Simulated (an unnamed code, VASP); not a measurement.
# LiNbO3 in two plane-wave programs, part 2 of 2

Aim: how closely do two programs agree when they are given the same cell, functional and k mesh? The cell is taken from a series of runs on this material, whose earlier steps may have relaxed, scaled, displaced or heated it; both programs get it as it stands.

VASP 6.6.1 and the unnamed code.

So far: Starting point; the unnamed code: single point, HSE06; VASP: single point, HSE06.

### Step 3. VASP: single point, HSE06 (continued)

Level of this step: HSE06; plane waves and PAW (Li_sv, Nb_sv, O) (VASP).

Numbers of over 12 decimals in the logs are rounded to 6 here.

Parts of OUTCAR (step 3):

```text
ion  position               nearest neighbor table
   1  0.716  0.716  0.716-  10 1.95   9 1.95   8 1.95   5 2.16   6 2.16   7 2.16
   2  0.216  0.216  0.216-   5 1.95   7 1.95   6 1.95  10 2.16   8 2.16   9 2.16
   3  0.000  0.000  0.000-   6 1.87   7 1.87   5 1.87   8 2.09  10 2.09   9 2.09
   4  0.500  0.500  0.500-   8 1.87   9 1.87  10 1.87   6 2.09   5 2.09   7 2.09
   5  0.286  0.623  0.903-   3 1.87   2 1.95   4 2.09   1 2.16
   6  0.623  0.903  0.286-   3 1.87   2 1.95   4 2.09   1 2.16
   7  0.903  0.286  0.623-   3 1.87   2 1.95   4 2.09   1 2.16
   8  0.403  0.123  0.786-   4 1.87   1 1.95   3 2.09   2 2.16
   9  0.786  0.403  0.123-   4 1.87   1 1.95   3 2.09   2 2.16
  10  0.123  0.786  0.403-   4 1.87   1 1.95   3 2.09   2 2.16

  LATTYP: Found a trigonal (rhomboedric) cell.
 ALAT       =     5.3464488316
 COS(alpha) =     0.5608812359

 Subroutine GETGRP returns: Found  6 space group operations
 (whereof  3 operations were pure point group operations)

The static configuration has the point symmetry C_3 .
 The point group associated with its full space group is C_3v.

 Found      6 irreducible k-points:

   k-points           NKPTS =      6   k-points in BZ     NKDIM =     27   number of bands    NBANDS=     44

   dimension x,y,z NGX =    48 NGY =   48 NGZ =   48
   dimension x,y,z NGXF=    96 NGYF=   96 NGZF=   96

   ENCUT  =  650.0 eV  47.77 Ry    6.91 a.u.  11.11 11.11 11.11*2*pi/ulx,y,z

   NELECT =      68.0000    total number of electrons

 k-points in reciprocal lattice and weights: Automatic mesh
   0.00000000  0.00000000  0.00000000       0.037
   0.33333333  0.00000000  0.00000000       0.222
   0.33333333  0.33333333  0.00000000       0.222
  -0.33333333  0.33333333  0.00000000       0.222
   0.33333333  0.33333333  0.33333333       0.074
  -0.33333333  0.33333333  0.33333333       0.222

  exchange ACFDT corr.  =         0.00000000  see jH, gK, PRB 81, 115126

 average (electrostatic) potential at core
       1 -51.1299       2 -51.1299       3 -78.9930       4 -78.9930       5 -62.6837
       6 -62.6837       7 -62.6837       8 -62.6837       9 -62.6837      10 -62.6837

 E-fermi :   3.2988

 k-point     1 :       0.0000    0.0000    0.0000
  band No.  band energies     occupation
    ...
     30       2.4194      2.00000
     31       2.4884      2.00000
     32       2.7480      2.00000
     33       3.1717      2.00000
     34       3.1717      2.00000
     35       8.4969      0.00000
     36       8.4969      0.00000
     37       8.8873      0.00000
     38      10.0313      0.00000
     39      10.0313      0.00000
    ...

 k-point     2 :       0.3333    0.0000    0.0000
  band No.  band energies     occupation
    ...
     30       2.6861      2.00000
     31       2.6924      2.00000
     32       2.8048      2.00000
     33       3.0094      2.00000
     34       3.1374      2.00000
     35       8.4479      0.00000
     36       8.7051      0.00000
     37       9.3547      0.00000
     38       9.6263      0.00000
     39      10.2053      0.00000
    ...

 k-point     3 :       0.3333    0.3333    0.0000
  band No.  band energies     occupation
    ...
     30       2.4212      2.00000
     31       2.4471      2.00000
     32       2.7502      2.00000
     33       2.7938      2.00000
     34       2.9831      2.00000
     35       8.5645      0.00000
     36       8.8850      0.00000
     37       9.3518      0.00000
     38       9.4844      0.00000
     39      10.2458      0.00000
    ...

  Total        3.9462385      3.9462385      5.4470245      0.0000000     -0.0000000      0.0000000
  in kB       64.6795948     64.6795948     89.2777605      0.0000000     -0.0000000      0.0000000
  external PRESSURE =      72.8789833 kB  Pullay stress =       0.0000000 kB

  energy-cutoff  :      650.00
  volume of cell :       97.75
      direct lattice vectors                 reciprocal lattice vectors
     2.505194299  1.446374601  4.496278144     0.199585318  0.115230637  0.074135390
    -2.505194299  1.446374601  4.496278144    -0.199585318  0.115230637  0.074135390
     0.000000000 -2.892749207  4.496278143     0.000000000 -0.230461274  0.074135390

 POSITION                                       TOTAL-FORCE (eV/Angst)
 -----------------------------------------------------------------------------------
      0.00000     -0.00000      9.65944         0.000000     -0.000000      0.004087
      0.00000     -0.00000      2.91502         0.000000     -0.000000      0.004087
      0.00000     -0.00000      0.00235         0.000000      0.000000     -0.109752
      0.00000     -0.00000      6.74677         0.000000      0.000000     -0.109752
     -0.84337     -1.29856      8.14683        -0.287658      0.124263      0.035222
     -0.70290      1.37966      8.14683         0.251443      0.186987      0.035222
      1.54627     -0.08110      8.14683         0.036214     -0.311250      0.035222
      0.70290     -1.51309      5.89869        -0.251443      0.186987      0.035222
      0.95893      1.36528      5.89869        -0.036214     -0.311250      0.035222
     -1.66183      0.14782      5.89869         0.287658      0.124263      0.035222
 -----------------------------------------------------------------------------------
    total drift:                                0.000018      0.000001      0.000238

  FREE ENERGIE OF THE ION-ELECTRON SYSTEM (eV)
  ---------------------------------------------------
  free  energy   TOTEN  =       -96.4865243410 eV

  energy  without entropy=      -96.4865243410  energy(sigma->0) =      -96.48652434

 total charge
# of ion       s       p       d       tot
------------------------------------------
    1        2.022   0.069   0.000   2.091
    2        2.022   0.069   0.000   2.091
    3        2.221   6.169   2.018  10.409
    4        2.221   6.169   2.018  10.409
    5        1.574   3.571   0.000   5.145
    6        1.574   3.571   0.000   5.145
    7        1.574   3.571   0.000   5.145
    8        1.574   3.571   0.000   5.145
    9        1.574   3.571   0.000   5.145
   10        1.574   3.571   0.000   5.145
--------------------------------------------------
tot         17.931  33.903   4.036  55.870

[... 3 further parts left out ...]
```

The gap is read on the k-mesh alone, so it is an upper bound where the band edges lie off the mesh. The k-mesh is coarse for exact exchange; levels may shift by about 0.1 eV on a finer one. The PAW data sets were made with PBE, which is usual practice but a small mismatch for other functionals.

### Step 4. Comparison

Known differences besides the potentials themselves: exact exchange at q = 0 is treated differently, which shows on coarse meshes; VASP keeps PBE cores, the unnamed code makes them for the functional; fixed occupations in the unnamed code, narrow Gaussian smearing in VASP; the cutoff is 930 eV in the unnamed code and 650 eV in VASP; VASP takes a coarser grid for exact exchange (PRECFOCK = Fast). Total energies have different zeros and are not compared.

The two programs side by side:

```csv
quantity,unnamed code,VASP,difference
gap on the k mesh (eV),5.188,5.172,+0.016
```

A gap on the mesh is an upper bound, since the band edges may lie between its points.

### Step 5. Results

- difference in gap on the k mesh (single point, HSE06): 0.016 eV

What this shows: The difference in gap on the k mesh is 0.016 eV (single point, HSE06), within the 0.08 eV picked in this series as the mark of a large difference. Such differences can come from data sets, numerical settings and the points named under the comparisons, not from the functional's error against experiment.

Run times and hardware (SCF, HSE06, LiNbO3, 10 atoms, k-mesh 3×3×3), on shared hosts:

| program | cutoff | hardware | wall time |
| --- | --- | --- | --- |
| VASP | 650 eV | 1 × NVIDIA H100 80GB HBM3 (shared with other runs) with 1 MPI rank × 3 threads of AMD EPYC 7R13 (Zen 3) | not given |
| unnamed code | 930 eV | 16 threads of Arm Neoverse V2 | 13 s |

[Lines on the potential files, build, host, timing and source positions are cut from VASP's logs without a mark.]

[Logs are printed without paths, hosts, clocks, repeated set-up lines and the standing remarks that a program may print on its own settings, such as how far it seeks lower states.]

[Hosts, paths, dates, database ids (printed as entryN), source tags and the programs' standing remarks are cut or masked in the printed files.]

[VASP runs that did not converge can be left out without a line of their own.]
